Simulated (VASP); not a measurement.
# PIr2 (Fm-3m) in VASP: a series of runs

Runs on PIr2. Level: PBEsol. Tasks: single point.

Everything below comes from runs of VASP 6.6.1. Logs are shortened: lines on timing, memory, paths and dates and some standing lists are left out, and cuts for length are marked.

## Step 1: The cell of the first run

It takes space group Fm-3m (No. 225, cubic). The conventional cell has a = 5.477 Å, b = 5.477 Å, c = 5.477 Å, α = 90.00°, β = 90.00°, γ = 90.00°. Within 3.1 Å of P (site symmetry m-3m) lie 8 Ir at 2.37 Å. Within 3.1 Å of Ir (site symmetry -43m) lie 4 P at 2.37 Å and 6 Ir at 2.74 Å.

## Step 2: Single point, PBEsol (13.69 Å³/atom)

The input, INCAR:

```
ALGO = Normal
EDIFF = 1E-6
ENCUT = 520
GGA = PS
ISIF = 2
ISMEAR = 0
LASPH = T
LCHARG = T
LELF = T
LREAL = F
LVHAR = T
LWAVE = F
NBANDS = 18
NELM = 100
PREC = Accurate
SIGMA = 0.1
```

The input, KPOINTS:

```
k-points
0
Gamma
  14 14 14
```

The input, POSCAR:

```
PIr2
1.0
    0.0000000000      2.7383972781      2.7383972781
    2.7383972781      0.0000000000      2.7383972781
    2.7383972781      2.7383972781      0.0000000000
P Ir
1 2
Direct
    0.0000000000      0.0000000000      0.0000000000
    0.2500000000      0.2500000000      0.2500000000
    0.7500000000      0.7500000000      0.7500000000
```

Potentials or basis: VASP PAW PBE potentials, release 64 (P, Ir).

Started as:

```sh
cat potpaw_PBE.64/P/POTCAR potpaw_PBE.64/Ir/POTCAR > POTCAR
mpirun -np 1 vasp_std > vasp.out
```

OUTCAR:

```text
EDIFF = 1E-6
   ENCUT = 520
   GGA = PS
   ISIF = 2
   ISMEAR = 0
   LASPH = T
   LREAL = F
   NELM = 100
   PREC = Accurate

 ion  position               nearest neighbor table
   1  0.000  0.000  0.000-   3 2.37   3 2.37   3 2.37   2 2.37   3 2.37   2 2.37   2 2.37   2 2.37

   2  0.250  0.250  0.250-   1 2.37   1 2.37   1 2.37   1 2.37   3 2.74   3 2.74   3 2.74   3 2.74
                             3 2.74   3 2.74
   3  0.750  0.750  0.750-   1 2.37   1 2.37   1 2.37   1 2.37   2 2.74   2 2.74   2 2.74   2 2.74
                             2 2.74   2 2.74

  LATTYP: Found a face centered cubic cell.
 ALAT       =     5.4767945562

  Lattice vectors:

 A1 = (   0.0000000000,   2.7383972781,   2.7383972781)
 A2 = (   2.7383972781,   0.0000000000,   2.7383972781)
 A3 = (   2.7383972781,   2.7383972781,   0.0000000000)

Analysis of symmetry for initial positions (statically):
=====================================================================
 Subroutine PRICEL returns:
 Original cell was already a primitive cell.

 Routine SETGRP: Setting up the symmetry group for a
 face centered cubic supercell.

 Subroutine GETGRP returns: Found 48 space group operations
 (whereof 48 operations were pure point group operations)
 out of a pool of 48 trial point group operations.

The static configuration has the point symmetry O_h .

Analysis of symmetry for dynamics (positions and initial velocities):
=====================================================================
 Subroutine PRICEL returns:
 Original cell was already a primitive cell.

 Routine SETGRP: Setting up the symmetry group for a
 face centered cubic supercell.

 Subroutine GETGRP returns: Found 48 space group operations
 (whereof 48 operations were pure point group operations)
 out of a pool of 48 trial point group operations.

The dynamic configuration has the point symmetry O_h .

 Subroutine INISYM returns: Found 48 space group operations
 (whereof 48 operations are pure point group operations),
 and found     1 'primitive' translations

----------------------------------------------------------------------------------------

                                     Primitive cell

  volume of cell :      41.0695

  direct lattice vectors                    reciprocal lattice vectors
     0.000000000  2.738397278  2.738397278    -0.182588554  0.182588554  0.182588554
     2.738397278  0.000000000  2.738397278     0.182588554 -0.182588554  0.182588554
     2.738397278  2.738397278  0.000000000     0.182588554  0.182588554 -0.182588554

  length of vectors
     3.872678570  3.872678570  3.872678570     0.316252653  0.316252653  0.316252653

  position of ions in fractional coordinates (direct lattice)
     0.000000000  0.000000000  0.000000000
     0.250000000  0.250000000  0.250000000
     0.750000000  0.750000000  0.750000000

  ion indices of the primitive-cell ions
   primitive index   ion index
                 1           1
                 2           2
                 3           3

----------------------------------------------------------------------------------------

 KPOINTS: k-points

Automatic generation of k-mesh.
 Grid dimensions read from file:
 generate k-points for:   14   14   14

 Generating k-lattice:

  Cartesian coordinates                     Fractional coordinates (reciprocal lattice)
    -0.013042040  0.013042040  0.013042040     0.071428571  0.000000000  0.000000000
     0.013042040 -0.013042040  0.013042040     0.000000000  0.071428571  0.000000000
     0.013042040  0.013042040 -0.013042040     0.000000000  0.000000000  0.071428571

  Length of vectors
     0.022589475  0.022589475  0.022589475

  Shift w.r.t. Gamma in fractional coordinates (k-lattice)
     0.000000000  0.000000000  0.000000000

 Subroutine IBZKPT returns following result:
 ===========================================

 Found    104 irreducible k-points:

 Following reciprocal coordinates:
            Coordinates               Weight
  0.000000  0.000000  0.000000      1.000000
  0.071429  0.000000  0.000000      8.000000
  0.142857  0.000000  0.000000      8.000000
  0.214286  0.000000  0.000000      8.000000
  0.285714  0.000000  0.000000      8.000000
  0.357143  0.000000  0.000000      8.000000
[... 16 lines left out ...]
  0.214286  0.142857  0.000000     24.000000
  0.285714  0.142857  0.000000     24.000000
 [... further k-points ...]
   k-points           NKPTS =    104   k-points in BZ     NKDIM =    104   number of bands    NBANDS=     18
   number of dos      NEDOS =    301   number of ions     NIONS =      3
   total plane-waves  NPLWV =  27000
   dimension x,y,z NGX =    30 NGY =   30 NGZ =   30
   dimension x,y,z NGXF=    60 NGYF=   60 NGZF=   60
   ions per type =               1   2
   NGX,Y,Z   is equivalent  to a cutoff of  12.88, 12.88, 12.88 a.u.
   NGXF,Y,Z  is equivalent  to a cutoff of  25.76, 25.76, 25.76 a.u.
 SYSTEM =  unknown system
   PREC   = accura    normal or accurate (medium, high low for compatibility)
   ISTART =      0    job   : 0-new  1-cont  2-samecut
   ICHARG =      2    charge: 1-file 2-atom 10-const
   ISPIN  =      1    spin polarized calculation?
   LNONCOLLINEAR =      F non collinear calculations
   LSORBIT =      F    spin-orbit coupling
   LASPH  =      T    aspherical Exc in radial PAW
   ENCUT  =  520.0 eV  38.22 Ry    6.18 a.u.   7.20  7.20  7.20*2*pi/ulx,y,z
   NELM   =    100;   NELMIN=  2; NELMDL= -5     # of ELM steps
   EDIFF  = 0.1E-05   stopping-criterion for ELM
   LREAL  =      F    real-space projection
   EDIFFG = 0.1E-04   stopping-criterion for IOM
   NSW    =      0    number of steps for IOM
   IBRION =     -1    ionic relax: 0-MD 1-quasi-New 2-CG
   NFREE  =      0    steps in history (QN), initial steepest desc. (CG)
   ISIF   =      2    stress and relaxation
   ISYM   =      2    0-nonsym 1-usesym 2-fastsym
   POTIM  = 0.5000    time-step for ionic-motion
   TEBEG  =    0.0;   TEEND  =   0.0 temperature during run
   PSTRESS=    0.0 pullay stress
   NELECT =      23.0000    total number of electrons
   NUPDOWN=      -1.0000    fix difference up-down
   EMIN   =  10.00;   EMAX   =-10.00  energy-range for DOS
   EFERMI =   0.00;   METHOD = LEGACY
   ISMEAR =     0;   SIGMA  =   0.10  broadening in eV -4-tet -1-fermi 0-gaus
   EFERMI_NEDOS =   21; number of points for ismear=-14 and -15
   IALGO  =     38    algorithm
   IMIX   =      4    mixing-type and parameters
     AMIX     =   0.40;   BMIX     =  1.00
     AMIX_MAG =   1.60;   BMIX_MAG =  1.00
  volume/ion in A,a.u.               =      13.69        92.38
  Fermi-wavevector in a.u.,A,eV,Ry     =   1.349411  2.550017 24.774994  1.820911
  Thomas-Fermi vector in A             =   2.477000
   LORBIT       =      0    0 simple, 1 ext, 2 COOP (PROOUT), +10 PAW based schemes
   GGA     = PS    functional components
   LHFCALC =     F    Hartree Fock is set to
   AEXX    =    0.0000 exact exchange contribution
   IVDW    =     0    specifies the selected vdW correction
   LEPSILON=     F    determine dielectric tensor
   LRPA    =     F    only Hartree local field effects (RPA)
 non-spin polarized calculation
 Gauss-broadening in eV      SIGMA  =   0.10
  energy-cutoff  :      520.00
  volume of cell :       41.07
 maximum number of plane-waves:      1123
 NGX is ok and might be reduce to    30
   NGX = 15   NGY = 15   NGZ = 15

 number of electron      23.0000002 magnetization

 Free energy of the ion-electron system (eV)
  ---------------------------------------------------
  ext. energy  EPLUGINS =         0.00000000
  ---------------------------------------------------
  free energy    TOTEN  =       -26.66656032 eV

  energy without entropy =      -26.66335522  energy(sigma->0) =      -26.66495777

 E-fermi :  10.3273     XC(G=0): -13.2603

 val. band max:       10.2863648546   @ k =   0.3571   0.1429   0.0000
 cond. band min:      10.3353032662   @ k =   0.5000   0.3571   0.1429
 fundamental gap:      0.0489384116
 Fermi energy:        10.3273099873

 k-point     1 :       0.0000    0.0000    0.0000
  band No.  band energies     occupation
      1      -4.4846      2.00000
      2       2.4131      2.00000
      3       2.4131      2.00000
      4       2.4131      2.00000
      5       4.0766      2.00000
      6       4.0766      2.00000
[... 10 lines left out ...]
     17      15.3884      0.00000
     18      15.3884      0.00000

 k-point     2 :       0.0714    0.0000    0.0000
  band No.  band energies     occupation
      1      -4.4160      2.00000
      2       2.3857      2.00000
      3       2.4592      2.00000
      4       2.4592      2.00000
      5       4.1367      2.00000
      6       4.1367      2.00000
[... 10 lines left out ...]
     17      15.8103      0.00000
     18      15.8103      0.00000

 k-point     3 :       0.1429    0.0000    0.0000
  band No.  band energies     occupation
      1      -4.2178      2.00000
      2       2.3193      2.00000
      3       2.5940      2.00000
      4       2.5940      2.00000
      5       4.3164      2.00000
      6       4.3164      2.00000
[... 10 lines left out ...]
     17      16.5975      0.00000
     18      16.5975      0.00000

 k-point     4 :       0.2143    0.0000    0.0000
  band No.  band energies     occupation
      1      -3.9135      2.00000
      2       2.2507      2.00000
      3       2.8057      2.00000
      4       2.8057      2.00000
      5       4.6129      2.00000
      6       4.6129      2.00000
[... 375 lines left out ...]
      4       2.8029      2.00000
      5       4.2319      2.00000
      6       4.5064      2.00000
[... 10 lines left out ...]
     17      16.7484      0.00000
     18      16.7484      0.00000

 k-point    23 :       0.2143    0.1429    0.0000
  band No.  band energies     occupation
      1      -3.9119      2.00000
      2       1.9024      2.00000
      3       3.0021      2.00000
      4       3.0255      2.00000
      5       4.3672      2.00000
      6       4.7438      2.00000
[... 10 lines left out ...]
     17      17.3251      0.00000
     18      17.3454      0.00000

 k-point    24 :       0.2857    0.1429    0.0000
  band No.  band energies     occupation
      1      -3.6043      2.00000
      2       1.8535      2.00000
      3       3.2073      2.00000
      4       3.2919      2.00000
      5       4.6281      2.00000
      6       5.0590      2.00000
[... 10 lines left out ...]
     17      17.9287      0.00000
     18      17.9388      0.00000

 [... further k-points ...]

------------------------ aborting loop because EDIFF is reached ----------------------------------------

  FORCE on cell =-STRESS in cart. coord.  units (eV):
  Direction    XX          YY          ZZ          XY          YZ          ZX
  --------------------------------------------------------------------------------------
  -------------------------------------------------------------------------------------
  Total        2.9449466      2.9449466      2.9449466      0.0000000     -0.0000000      0.0000000
  in kB      114.8864051    114.8864051    114.8864051      0.0000000     -0.0000000      0.0000000
  external PRESSURE =     114.8864051 kB  Pullay stress =       0.0000000 kB

 VOLUME and BASIS-vectors are now :
 -----------------------------------------------------------------------------
  energy-cutoff  :      520.00
  volume of cell :       41.07
      direct lattice vectors                 reciprocal lattice vectors
     0.000000000  2.738397278  2.738397278    -0.182588554  0.182588554  0.182588554
     2.738397278  0.000000000  2.738397278     0.182588554 -0.182588554  0.182588554
     2.738397278  2.738397278  0.000000000     0.182588554  0.182588554 -0.182588554

 POSITION                                       TOTAL-FORCE (eV/Angst)
 -----------------------------------------------------------------------------------
      0.00000      0.00000      0.00000         0.000000      0.000000      0.000000
      1.36920      1.36920      1.36920         0.000000      0.000000     -0.000000
      4.10760      4.10760      4.10760        -0.000000     -0.000000      0.000000
 -----------------------------------------------------------------------------------
    total drift:                               -0.000000      0.000000      0.000000

  FREE ENERGIE OF THE ION-ELECTRON SYSTEM (eV)
  ---------------------------------------------------
  free  energy   TOTEN  =       -26.6665603160 eV

  energy  without entropy=      -26.6633552161  energy(sigma->0) =      -26.66495777
```

It took 1.7 min on 1 thread of Intel Xeon Platinum 8259CL at 2.50GHz (Skylake/Cascade Lake), shared host; peak memory 0.22 GiB.

Results:

| Property | Result |
| --- | --- |
| Free energy | -26.6666 eV |
| Pressure | 11.5 GPa |
| Band gap on the k mesh | zero (an odd number of electrons rules out a gap without spin polarisation) |

Caveat: the cell stands under pressure; the PAW data sets were made with another functional, which shifts forces and pressure a little; spin-orbit coupling is left out, which moves the levels of the heavy elements.

## Step 3: Single point, PBEsol (14.54 Å³/atom)

This run uses another cell than the first one, of 14.54 Å³/atom.

The input, INCAR:

```
PREC = Accurate ; ENCUT = 520
EDIFF = 1E-6 ; ISMEAR = 0
SIGMA = 0.1 ; LREAL = F
LASPH = T ; NELM = 60
ALGO = Normal ; ISIF = 2
LWAVE = F ; LCHARG = T
GGA = PS ; LELF = T
LVHAR = T ; NBANDS = 18
```

The input, KPOINTS:

```
regular mesh
0
Gamma
  14 14 14
```

The input, POSCAR:

```
PIr2
1.0
    0.0000000000      2.7937333440      2.7937333440
    2.7937333440      0.0000000000      2.7937333440
    2.7937333440      2.7937333440      0.0000000000
P Ir
1 2
Direct
    0.0000000000      0.0000000000      0.0000000000
    0.2500000000      0.2500000000      0.2500000000
    0.7500000000      0.7500000000      0.7500000000
```

Potentials or basis: VASP PAW PBE potentials, release 64 (P, Ir).

Started as:

```sh
cat potpaw_PBE.64/P/POTCAR potpaw_PBE.64/Ir/POTCAR > POTCAR
mpirun -np 1 vasp_std > vasp.out
```

Run time: 90 s. Hardware: 1 thread of Intel Xeon Platinum 8259CL at 2.50GHz (Skylake/Cascade Lake), shared host; peak memory 0.23 GiB.

Results (log left out):

```yaml
Free_energy: -26.6913 eV
Pressure: -7.4 GPa
Band_gap_on_the_k_mesh: zero (an odd number of electrons rules out a gap without spin polarisation)
```

Levels at points of the mesh, in eV from the Fermi level:
| k point | band 9 | band 10 | band 11 | band 12 | band 13 | band 14 | band 15 | band 16 |
| --- | --- | --- | --- | --- | --- | --- | --- | --- |
| (0.00, 0.00, 0.00) | -0.52 | 0.36 | 1.54 | 1.54 | 4.31 | 4.31 | 4.31 | 4.91 |
| (0.50, 0.00, 0.00) | -2.69 | -2.51 | -2.51 | -2.41 | 3.56 | 4.26 | 4.26 | 8.01 |
| (0.50, 0.50, 0.00) | -2.33 | -0.83 | -0.83 | -0.06 | 1.40 | 1.65 | 5.24 | 6.28 |

Caveat: the cell stands under tension; the PAW data sets were made with another functional, which shifts forces and pressure a little; spin-orbit coupling is left out, which moves the levels of the heavy elements.

## Step 4: Single point, PBEsol (14.96 Å³/atom)

This run uses another cell than the first one, of 14.96 Å³/atom.

The input, INCAR:

```
SYSTEM = PIr2
PREC     = Accurate       ! precision mode
ENCUT    = 520            ! plane-wave cutoff, eV
EDIFF    = 1E-6           ! SCF threshold, eV
ISMEAR   = 0              ! smearing method
SIGMA    = 0.1            ! smearing width, eV
LREAL    = .False.        ! projectors in reciprocal space
LASPH    = .True.         ! aspherical terms in the spheres
NELM     = 60             ! most SCF steps
ALGO     = Normal         ! electronic algorithm
ISIF     = 2              ! what is computed and relaxed
LWAVE    = .False.        ! write WAVECAR
LCHARG   = .False.        ! write CHGCAR
GGA      = PS             ! functional
NBANDS   = 18             ! bands
```

The input, KPOINTS:

```
Automatic mesh
0
Gamma
  14 14 14
  0 0 0
```

The input, POSCAR:

```
PIr2
1.0
    0.0000000000      2.8205978126      2.8205978126
    2.8205978126      0.0000000000      2.8205978126
    2.8205978126      2.8205978126      0.0000000000
P Ir
1 2
Direct
    0.0000000000      0.0000000000      0.0000000000
    0.2500000000      0.2500000000      0.2500000000
    0.7500000000      0.7500000000      0.7500000000
```

Started as:

```sh
cat potpaw_PBE.64/P/POTCAR potpaw_PBE.64/Ir/POTCAR > POTCAR
mpirun -np 1 vasp_std > vasp.out
```

Run time: 95 s. Hardware: 1 thread of Intel Xeon Platinum 8259CL at 2.50GHz (Skylake/Cascade Lake), shared host; peak memory 0.23 GiB.

Results (log left out):

* Free energy: -26.6041 eV
* Pressure: -14.5 GPa
* Band gap on the k mesh: zero (an odd number of electrons rules out a gap without spin polarisation)

Levels at points of the mesh, in eV from the Fermi level:
| k point | band 9 | band 10 | band 11 | band 12 | band 13 | band 14 | band 15 | band 16 |
| --- | --- | --- | --- | --- | --- | --- | --- | --- |
| (0.00, 0.00, 0.00) | -0.50 | 0.29 | 1.46 | 1.46 | 4.17 | 4.17 | 4.17 | 4.85 |
| (0.50, 0.00, 0.00) | -2.57 | -2.40 | -2.40 | -2.32 | 3.33 | 4.09 | 4.09 | 7.88 |
| (0.50, 0.50, 0.00) | -2.23 | -0.78 | -0.78 | -0.08 | 1.32 | 1.56 | 5.04 | 6.05 |

Caveat: the cell stands under tension; the PAW data sets were made with another functional, which shifts forces and pressure a little; spin-orbit coupling is left out, which moves the levels of the heavy elements.

## Step 5: Single point, PBEsol (15.52 Å³/atom)

This run uses another cell than the first one, of 15.52 Å³/atom.

The input, INCAR:

```
SYSTEM = PIr2
ALGO = Normal
EDIFF = 1E-7
ENCUT = 520
GGA = PS
ISIF = 2
ISMEAR = 0
LASPH = .True.
LCHARG = .False.
LREAL = .False.
LWAVE = .False.
NBANDS = 18
NELM = 100
PREC = Accurate
SIGMA = 0.1
```

The input, KPOINTS:

```
k-points
0
Gamma
  14 14 14
  0 0 0
```

The input, POSCAR:

```
PIr2
1.0
    0.0000000000      2.8556398779      2.8556398779
    2.8556398779      0.0000000000      2.8556398779
    2.8556398779      2.8556398779      0.0000000000
P Ir
1 2
Direct
    0.0000000000      0.0000000000      0.0000000000
    0.2500000000      0.2500000000      0.2500000000
    0.7500000000      0.7500000000      0.7500000000
```

Started as:

```sh
cat potpaw_PBE.64/P/POTCAR potpaw_PBE.64/Ir/POTCAR > POTCAR
mpirun -np 1 vasp_std > vasp.out
```

Wall time 1.7 min (1 thread of Intel Xeon Platinum 8259CL at 2.50GHz (Skylake/Cascade Lake), shared host); peak memory 0.23 GiB.

Results (log left out):

* Free energy: -26.4083 eV
* Pressure: -22.3 GPa
* Band gap on the k mesh: zero (an odd number of electrons rules out a gap without spin polarisation)

Levels at points of the mesh, in eV from the Fermi level:
| k point | band 9 | band 10 | band 11 | band 12 | band 13 | band 14 | band 15 | band 16 |
| --- | --- | --- | --- | --- | --- | --- | --- | --- |
| (0.00, 0.00, 0.00) | -0.48 | 0.18 | 1.35 | 1.35 | 4.00 | 4.00 | 4.00 | 4.77 |
| (0.50, 0.00, 0.00) | -2.43 | -2.28 | -2.28 | -2.20 | 3.05 | 3.88 | 3.88 | 7.71 |
| (0.50, 0.50, 0.00) | -2.11 | -0.72 | -0.72 | -0.09 | 1.23 | 1.45 | 4.79 | 5.77 |

Caveat: the cell stands under tension; the PAW data sets were made with another functional, which shifts forces and pressure a little; spin-orbit coupling is left out, which moves the levels of the heavy elements.

## Step 6: The runs side by side

```csv
cell,gap on the mesh (eV),pressure (GPa)
"a = 3.873 Å, angles 60.0°, 3 atoms",none,11.5
"a = 3.951 Å, angles 60.0°, 3 atoms",none,-7.4
"a = 3.989 Å, angles 60.0°, 3 atoms",none,-14.5
"a = 4.038 Å, angles 60.0°, 3 atoms",none,-22.3
```

Alike in all rows: task single point; level PBEsol; potentials or basis VASP PAW PBE potentials, release 64 (P, Ir); no spin polarisation; k mesh 14 × 14 × 14; cutoff (eV) 520; smearing gaussian 0.1 eV.

Caveats: the PAW data sets were made with another functional, which shifts forces and pressure a little; spin-orbit coupling is left out, which moves the levels of the heavy elements; the cell stands under tension (at least some runs); the cell stands under pressure (at least some runs).

Absolute energies hang on the potentials; compare differences alone.
